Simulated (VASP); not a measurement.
# K3Na (Fm-3m) in VASP: notebook, part 2 of 2

VASP 6.6.1. Earlier steps stand in the parts before.

## Step 3: Single point, r2SCAN

This run uses another cell than the first one, of 69.18 Å³/atom, 1.019 times its volume.

POSCAR reads:

```
K3Na
1.0
    0.0000000000      5.1721797682      5.1721797682
    5.1721797682      0.0000000000      5.1721797682
    5.1721797682      5.1721797682      0.0000000000
K Na
3 1
Direct
    0.2500000000      0.2500000000      0.2500000000
    0.7500000000      0.7500000000      0.7500000000
    0.5000000000      0.5000000000      0.5000000000
    0.0000000000      0.0000000000      0.0000000000
```

INCAR.step1 reads:

```
SYSTEM = K3Na
ALGO     = Normal         ! electronic algorithm
EDIFF    = 1E-4           ! SCF threshold, eV
ENCUT    = 520            ! plane-wave cutoff, eV
GGA      = PE             ! functional
ISMEAR   = 1              ! smearing method
LASPH    = .True.         ! aspherical terms in the spheres
LCHARG   = .False.        ! write CHGCAR
LREAL    = .False.        ! projectors in reciprocal space
LWAVE    = .True.         ! write WAVECAR
NBANDS   = 25             ! bands
NELM     = 60             ! most SCF steps
PREC     = Accurate       ! precision mode
SIGMA    = 0.1            ! smearing width, eV
```

INCAR.step2 reads:

```
SYSTEM = K3Na
ALGO     = Normal         ! electronic algorithm
EDIFF    = 1E-7           ! SCF threshold, eV
ENCUT    = 520            ! plane-wave cutoff, eV
ISIF     = 2              ! what is computed and relaxed
ISMEAR   = 1              ! smearing method
ISTART   = 1            
LASPH    = .True.         ! aspherical terms in the spheres
LCHARG   = .False.        ! write CHGCAR
LMIXTAU  = .True.       
LREAL    = .False.        ! projectors in reciprocal space
LWAVE    = .False.        ! write WAVECAR
METAGGA  = R2SCAN         ! meta-GGA
NBANDS   = 25             ! bands
NELM     = 60             ! most SCF steps
PREC     = Accurate       ! precision mode
SIGMA    = 0.1            ! smearing width, eV
```

KPOINTS reads:

```
k-points
0
Gamma
  4 4 4
  0 0 0
```

Potentials or basis: VASP PAW PBE potentials, release 64 (K_sv, Na_pv).

Run with:

```sh
$ cat potpaw_PBE.64/K_sv/POTCAR potpaw_PBE.64/Na_pv/POTCAR > POTCAR
$ cp INCAR.step1 INCAR
$ mpirun -np 1 vasp_std > vasp.out
$ cp INCAR.step2 INCAR
$ mpirun -np 1 vasp_std > vasp.out
```

OUTCAR:

```text
SYSTEM = K3Na
   EDIFF = 1E-7
   ENCUT = 520
   ISIF = 2
   ISMEAR = 1
   ISTART = 1
   LASPH = .True.
   LREAL = .False.
   METAGGA = R2SCAN
   NELM = 60
   PREC = Accurate

 ion  position               nearest neighbor table
   1  0.250  0.250  0.250-
   2  0.750  0.750  0.750-
   3  0.500  0.500  0.500-
   4  0.000  0.000  0.000-

  LATTYP: Found a face centered cubic cell.
 ALAT       =    10.3443595364

  Lattice vectors:

 A1 = (   0.0000000000,   5.1721797682,   5.1721797682)
 A2 = (   5.1721797682,   0.0000000000,   5.1721797682)
 A3 = (   5.1721797682,   5.1721797682,   0.0000000000)

Analysis of symmetry for initial positions (statically):
=====================================================================
 Subroutine PRICEL returns:
 Original cell was already a primitive cell.

 Routine SETGRP: Setting up the symmetry group for a
 face centered cubic supercell.

 Subroutine GETGRP returns: Found 48 space group operations
 (whereof 48 operations were pure point group operations)
 out of a pool of 48 trial point group operations.

The static configuration has the point symmetry O_h .

Analysis of symmetry for dynamics (positions and initial velocities):
=====================================================================
 Subroutine PRICEL returns:
 Original cell was already a primitive cell.

 Routine SETGRP: Setting up the symmetry group for a
 face centered cubic supercell.

 Subroutine GETGRP returns: Found 48 space group operations
 (whereof 48 operations were pure point group operations)
 out of a pool of 48 trial point group operations.

The dynamic configuration has the point symmetry O_h .

 Subroutine INISYM returns: Found 48 space group operations
[... 96 lines left out ...]
   NUPDOWN=      -1.0000    fix difference up-down
   EMIN   =  10.00;   EMAX   =-10.00  energy-range for DOS
   EFERMI =   0.00;   METHOD = LEGACY
   ISMEAR =     1;   SIGMA  =   0.10  broadening in eV -4-tet -1-fermi 0-gaus
   EFERMI_NEDOS =   21; number of points for ismear=-14 and -15
   IALGO  =     38    algorithm
   IMIX   =      4    mixing-type and parameters
     AMIX     =   0.40;   BMIX     =  1.00
     AMIX_MAG =   1.60;   BMIX_MAG =  1.00
  volume/ion in A,a.u.               =      69.18       466.86
  Fermi-wavevector in a.u.,A,eV,Ry     =   0.813862  1.537976  9.012113  0.662372
  Thomas-Fermi vector in A             =   1.923664
   LORBIT       =      0    0 simple, 1 ext, 2 COOP (PROOUT), +10 PAW based schemes
   METAGGA = R2SCAN    functional components
   LHFCALC =     F    Hartree Fock is set to
   AEXX    =    0.0000 exact exchange contribution
   IVDW    =     0    specifies the selected vdW correction
   LEPSILON=     F    determine dielectric tensor
   LRPA    =     F    only Hartree local field effects (RPA)
 non-spin polarized calculation
 Methfessel and Paxton  Order N= 1 SIGMA  =   0.10
  energy-cutoff  :      520.00
  volume of cell :      276.73
 maximum number of plane-waves:      7462
   NGX = 27   NGY = 27   NGZ = 27

 number of electron      33.9999996 magnetization

 Free energy of the ion-electron system (eV)
  ---------------------------------------------------
  ext. energy  EPLUGINS =         0.00000000
  ---------------------------------------------------
  free energy    TOTEN  =       -21.50336998 eV

  energy without entropy =      -21.50358284  energy(sigma->0) =      -21.50344093

 E-fermi :  -0.1610     XC(G=0):  -5.8836

 val. band max:       -0.3270329432   @ k =  -0.2500   0.2500   0.0000
 cond. band min:      -0.1316923083   @ k =  -0.2500   0.2500   0.0000
 fundamental gap:      0.1953406349
 Fermi energy:        -0.1609994180

 k-point     1 :       0.0000    0.0000    0.0000
  band No.  band energies     occupation
      1     -33.9113      2.00000
      2     -33.8172      2.00000
      3     -33.8164      2.00000
      4     -26.5356      2.00000
      5     -26.5354      2.00000
      6     -26.5354      2.00000
[... 213 lines left out ...]
     24       3.5905      0.00000
     25       3.7423      0.00000

------------------------ aborting loop because EDIFF is reached ----------------------------------------

  FORCE on cell =-STRESS in cart. coord.  units (eV):
  Direction    XX          YY          ZZ          XY          YZ          ZX
  --------------------------------------------------------------------------------------
  -------------------------------------------------------------------------------------
  Total       -0.4214169     -0.4214169     -0.4214169     -0.0000000     -0.0000000      0.0000000
  in kB       -2.4398981     -2.4398981     -2.4398981     -0.0000000     -0.0000000      0.0000000
  external PRESSURE =      -2.4398981 kB  Pullay stress =       0.0000000 kB

 VOLUME and BASIS-vectors are now :
 -----------------------------------------------------------------------------
  energy-cutoff  :      520.00
  volume of cell :      276.73
      direct lattice vectors                 reciprocal lattice vectors
     0.000000000  5.172179768  5.172179768    -0.096671041  0.096671041  0.096671041
     5.172179768  0.000000000  5.172179768     0.096671041 -0.096671041  0.096671041
     5.172179768  5.172179768  0.000000000     0.096671041  0.096671041 -0.096671041

 POSITION                                       TOTAL-FORCE (eV/Angst)
 -----------------------------------------------------------------------------------
      2.58609      2.58609      2.58609         0.000000      0.000000      0.000000
      7.75827      7.75827      7.75827        -0.000000     -0.000000     -0.000000
      5.17218      5.17218      5.17218        -0.000000     -0.000000     -0.000000
      0.00000      0.00000      0.00000        -0.000000     -0.000000     -0.000000
 -----------------------------------------------------------------------------------
    total drift:                                0.000000      0.000000      0.000000

  FREE ENERGIE OF THE ION-ELECTRON SYSTEM (eV)
  ---------------------------------------------------
  free  energy   TOTEN  =       -21.5033699781 eV

  energy  without entropy=      -21.5035828397  energy(sigma->0) =      -21.50344093
```

OUTCAR.step1:

```text
SYSTEM = K3Na
   EDIFF = 1E-4
   ENCUT = 520
   GGA = PE
   ISMEAR = 1
   LASPH = .True.
   LREAL = .False.
   NELM = 60
[... 431 lines left out ...]
      7.75827      7.75827      7.75827         0.000000      0.000000      0.000000
      5.17218      5.17218      5.17218         0.000000     -0.000000      0.000000
      0.00000      0.00000      0.00000         0.000000     -0.000000      0.000000
 -----------------------------------------------------------------------------------
    total drift:                                0.000000      0.000000      0.000000

  FREE ENERGIE OF THE ION-ELECTRON SYSTEM (eV)
  ---------------------------------------------------
  free  energy   TOTEN  =        -4.3623052124 eV

  energy  without entropy=       -4.3633156578  energy(sigma->0) =       -4.36264203
```

OSZICAR.step1:

```text
N       E                     dE             d eps       ncg     rms          rms(c)
DAV:   1     0.249028158120E+03    0.24903E+03   -0.14585E+04   456   0.109E+03
DAV:   2     0.173026903113E+02   -0.23173E+03   -0.22610E+03   416   0.319E+02
DAV:   3    -0.323640244024E+01   -0.20539E+02   -0.20106E+02   656   0.791E+01
DAV:   4    -0.430859385550E+01   -0.10722E+01   -0.10668E+01   552   0.157E+01
DAV:   5    -0.436752451835E+01   -0.58931E-01   -0.58925E-01   672   0.268E+00    0.333E+00
DAV:   6    -0.436418783672E+01    0.33367E-02   -0.14071E-02   567   0.581E-01    0.209E+00
DAV:   7    -0.436172746947E+01    0.24604E-02   -0.19898E-02   511   0.579E-01    0.128E-01
DAV:   8    -0.436225966515E+01   -0.53220E-03   -0.36941E-03   638   0.249E-01    0.607E-02
DAV:   9    -0.436230521238E+01   -0.45547E-04   -0.71978E-05   406   0.571E-02
   1 F= -.43623052E+01 E0= -.43626420E+01  d E =0.101045E-02
```

Run time: 3.1 min. Hardware: 1 thread of Intel Xeon 6975P-C (Granite Rapids), shared host; peak memory 0.44 GiB.

What came out:

```yaml
Free_energy: -21.5034 eV
Pressure: -0.2 GPa
Band_gap_on_the_k_mesh: zero (band 17 reaches 1.28 eV, above the bottom of band 18 at -0.50 eV)
```

Caveat: the PAW data sets were made with another functional, which shifts forces and pressure a little.
